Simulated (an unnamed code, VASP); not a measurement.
# Cross-check of C (Diamond) between VASP and the unnamed code, part 2 of 2

Aim: how closely do two programs agree when they are given the same cell, functional and k mesh? The cell is taken from a series of runs on this material, whose earlier steps may have relaxed, scaled, displaced or heated it; both programs get it as it stands.

VASP 6.6.1 and the unnamed code.

So far. Step 5 (VASP: single point, PBE, pair 2): The run ends at a pressure of -31.43 GPa.

### Step 6. The unnamed code: single point, PBE, pair 2

Level of this step: the unnamed code beside VASP: Kohn-Sham DFT, plane waves, PBE (unnamed code).

The same cell, functional, mesh and smearing now go to the unnamed code, which takes its cutoff from its data sets.

The cell is taken from a series of runs on this material, whose earlier steps may have relaxed, scaled, displaced or heated it; both programs get it as it stands.

input.yaml

```yaml
crystal:
  lattice:
    - [0.0, 1.8368711, 1.8368711]
    - [1.8368711, 0.0, 1.8368711]
    - [1.8368711, 1.8368711, 0.0]
  atoms:
    - { symbol: C, position: [0.0, 0.0, 0.0] }
    - { symbol: C, position: [0.25, 0.25, 0.25] }
kpoints:
  mp_grid: { grid: [12, 12, 12] }
  band_path:
    path:
      - [0.0, 0.0, 0.0]
      - [0.5, 0.0, 0.5]
      - [0.625, 0.25, 0.625]
      - [0.375, 0.375, 0.75]
      - [0.5, 0.5, 0.5]
      - [0.5, 0.25, 0.75]
      - [0.35, 0.0, 0.35]
    npoints: 1
hamiltonian:
  xc: pbe
  pseudopotentials: { kind: paw, paw: { folder: soft_1 } }
scf:
  occupations: { method: fermi_dirac, width: 0.02 }
  n_extra_bands: 4
output:
  eigenvalues: true
  forces: true
  stress: true
```

Run with:

```bash
> dft run input.yaml --threads 3 --pin off --max-ram 92160MiB --backend cuda --events-out ev --progress --plain --runs-dir out --devices 1 --max-vram 13GiB
```

Numbers of over 12 decimals in the logs are rounded to 6 here.

Log:

```text
[...]
GPUs: using 1 of 1 available (devices: 1).
[...]
GPU FFT provider: cuFFT
GPU libraries: cuBLAS 13.8.2, cuFFT 12.4.0, cuSOLVER 12.3.4
Crystal: 2 atoms, lattice volume = 12.396 Å³
Basis set: ecut = 420 eV, 259 PW (Γ), exchange–correlation on 36×36×36 points (8 copies of the dense FFT grid, shifted against one another)
[...]
Free energy (F): -501.509978 eV
[...]
Internal energy: -501.509978 eV  (E = F + TS)
E sigma→0 (E₀):  -501.509978 eV
Fermi energy:    13.770895 eV
[...]
--- Stress (GPa, compression-positive) ---
      -31.232576      -0.000000      -0.000000
        0.000000     -31.232576      -0.000000
        0.000000      -0.000000     -31.232576
  P = ⅓ Tr σ = -31.2326 GPa (-312.326 kbar)
--- Band table (eV; the first three rows and the last of 72) ---
[...]
[key lines of the parts left out:]
SCF converged after 6 iterations
```

It took 5.3 s on 1 × NVIDIA H100 80GB HBM3 (shared by up to 6 runs) with 3 threads of AMD EPYC 7R13 (Zen 3), shared host; peak memory 0.88 GiB.

### Step 7. Differences

Both answers:

| quantity | unnamed code | VASP | difference |
| --- | --- | --- | --- |
| pressure (GPa) | -31.23 | -31.43 | +0.20 |
| gap on the k mesh (eV) | 3.964 | 3.956 | +0.008 |

A gap on the mesh is an upper bound, since the band edges may lie between its points.

### Step 8. The unnamed code: single point, PBE, pair 3

With cell and atoms fixed, the geometry can't cause a difference; cores, projectors, grids and the points listed under the comparison can. The cell compared in this pair holds 11.40 Å³, against 12.40 Å³ for the pair before.

The cell is taken from a series of runs on this material, whose earlier steps may have relaxed, scaled, displaced or heated it; both programs get it as it stands.

input.yaml, as its differences from that of step 6:

```diff
@@ -2,5 +2,5 @@
   lattice:
-    - [0.0, 1.8368711, 1.8368711]
-    - [1.8368711, 0.0, 1.8368711]
-    - [1.8368711, 1.8368711, 0.0]
+    - [0.0, 1.78337, 1.79228685]
+    - [1.78337, 0.0, 1.79228685]
+    - [1.78337, 1.78337, 0.0]
   atoms:
```

Log:

```text
[...]
GPUs: using 1 of 1 available (devices: 1).
[...]
GPU FFT provider: cuFFT
GPU libraries: cuBLAS 13.8.2, cuFFT 12.4.0, cuSOLVER 12.3.4
Crystal: 2 atoms, lattice volume = 11.400 Å³
Basis set: ecut = 420 eV, 229 PW (Γ), exchange–correlation on 36×36×36 points (8 copies of the dense FFT grid, shifted against one another)
[...]
Free energy (F): -501.614183 eV
[...]
Internal energy: -501.614183 eV  (E = F + TS)
E sigma→0 (E₀):  -501.614183 eV
Fermi energy:    15.317981 eV
[...]
--- Stress (GPa, compression-positive) ---
        1.167498       0.000000      -0.000000
        0.000000       1.167498      -0.000000
       -0.000000      -0.000000      -3.472643
  P = ⅓ Tr σ = -0.3792 GPa (-3.792 kbar)
--- Band table (eV; the first three rows and the last of 163) ---
[...]
[key lines of the parts left out:]
SCF converged after 6 iterations
```

Run time: 11 s. Hardware: 1 × NVIDIA H100 80GB HBM3 (shared by up to 6 runs) with 3 threads of AMD EPYC 7R13 (Zen 3), shared host; peak memory 0.87 GiB.

### Step 9. VASP: single point, PBE, pair 3

The same cell, functional, mesh and smearing now go to VASP, with its own data sets.

INCAR

```
SYSTEM = C
PREC = Accurate
ENCUT = 600
EDIFF = 1E-06
NELM = 120
ISMEAR = -1
SIGMA = 0.02
LREAL = .FALSE.
ALGO = Normal
GGA = PE
NBANDS = 10
LORBIT = 11
LWAVE = .FALSE.
LCHARG = .FALSE.
ISIF = 2
LASPH = .TRUE.
GGA_COMPAT = .FALSE.
EFERMI = MIDGAP
```

POSCAR

```
C
1.0
    0.0000000000      1.7833700000      1.7922868500
    1.7833700000      0.0000000000      1.7922868500
    1.7833700000      1.7833700000      0.0000000000
C
2
Direct
    0.0000000000      0.0000000000      1.0000000000
    0.2500000000      0.2500000000      0.2500000000
```

KPOINTS

```
Automatic mesh
0
Gamma
12 12 12
0 0 0
```

Potentials, in the order of the species: C (PBE family, release 64).

Run with:

```bash
> mpirun -np 1 vasp_std
```

Log:

```text
[... set-up lines as in an earlier step ...]
 entering main loop
       N       E                     dE             d eps       ncg     rms          rms(c)
DAV:   1     0.291921196846E+01    0.29192E+01   -0.52625E+03  3292   0.886E+02
DAV:   2    -0.183897164611E+02   -0.21309E+02   -0.20453E+02  4598   0.135E+02
DAV:   3    -0.188169891015E+02   -0.42727E+00   -0.42626E+00  3850   0.155E+01
DAV:   4    -0.188179672201E+02   -0.97812E-03   -0.97804E-03  3482   0.847E-01
[...]
DAV:   9    -0.181899852036E+02   -0.34452E-04   -0.64872E-05  3942   0.691E-02    0.234E-02
DAV:  10    -0.181900051094E+02   -0.19906E-04   -0.15856E-05  3394   0.383E-02    0.492E-03
DAV:  11    -0.181900051453E+02   -0.35912E-07   -0.19724E-07  2842   0.444E-03
   1 F= -.18190005E+02 E0= -.18190005E+02  d E =0.000000E+00
```

OUTCAR, selected parts (step 9):

```text
  Total        0.0811456      0.0811456     -0.2491139      0.0000000      0.0000000     -0.0000000
  in kB       11.4039490     11.4039490    -35.0096792      0.0000000      0.0000000     -0.0000000
  external PRESSURE =      -4.0672604 kB  Pullay stress =       0.0000000 kB

 POSITION                                       TOTAL-FORCE (eV/Angst)
 -----------------------------------------------------------------------------------
      0.00000      0.00000      0.00000         0.000000      0.000000     -0.000000
      0.89168      0.89168      0.89614         0.000000      0.000000      0.000000
 -----------------------------------------------------------------------------------
    total drift:                                0.000000      0.000000      0.000000

  FREE ENERGIE OF THE ION-ELECTRON SYSTEM (eV)
  ---------------------------------------------------
  free  energy   TOTEN  =       -18.1900051453 eV

  energy  without entropy=      -18.1900051453  energy(sigma->0) =      -18.19000515

[... 3 further parts left out ...]
[key lines of the parts left out:]
E-fermi :  11.7211
```

The run ends at a pressure of -0.41 GPa.

### Step 10. Comparison

Compared:

| quantity | unnamed code | VASP | difference |
| --- | --- | --- | --- |
| pressure (GPa) | -0.38 | -0.41 | +0.03 |
| gap on the k mesh (eV) | 4.086 | 4.079 | +0.007 |

A gap on the mesh is an upper bound, since the band edges may lie between its points.

### Step 11. Outcome

| Quantity | Value |
| --- | --- |
| difference in gap on the k mesh (single point, PBE, pair 1) | 0.0061 eV |
| difference in gap on the k mesh (single point, PBE, pair 2) | 0.0079 eV |
| difference in gap on the k mesh (single point, PBE, pair 3) | 0.0068 eV |

What this shows: The difference in gap on the k mesh is 0.0079 eV (single point, PBE, pair 2), within the 0.08 eV picked in this series as the mark of a large difference. 5 further pairs of this series are not shown here. Such differences can come from data sets, numerical settings and the points named under the comparisons, not from the functional's error against experiment.

[Lines on the potential files, build, host, timing and source positions are cut from VASP's logs without a mark.]

[Logs are printed without paths, hosts, clocks, repeated set-up lines and the standing remarks that a program may print on its own settings, such as how far it seeks lower states.]

[Hosts, paths, dates, database ids (printed as entryN), source tags and the programs' standing remarks are cut or masked in the printed files.]

[VASP runs that did not converge can be left out without a line of their own.]
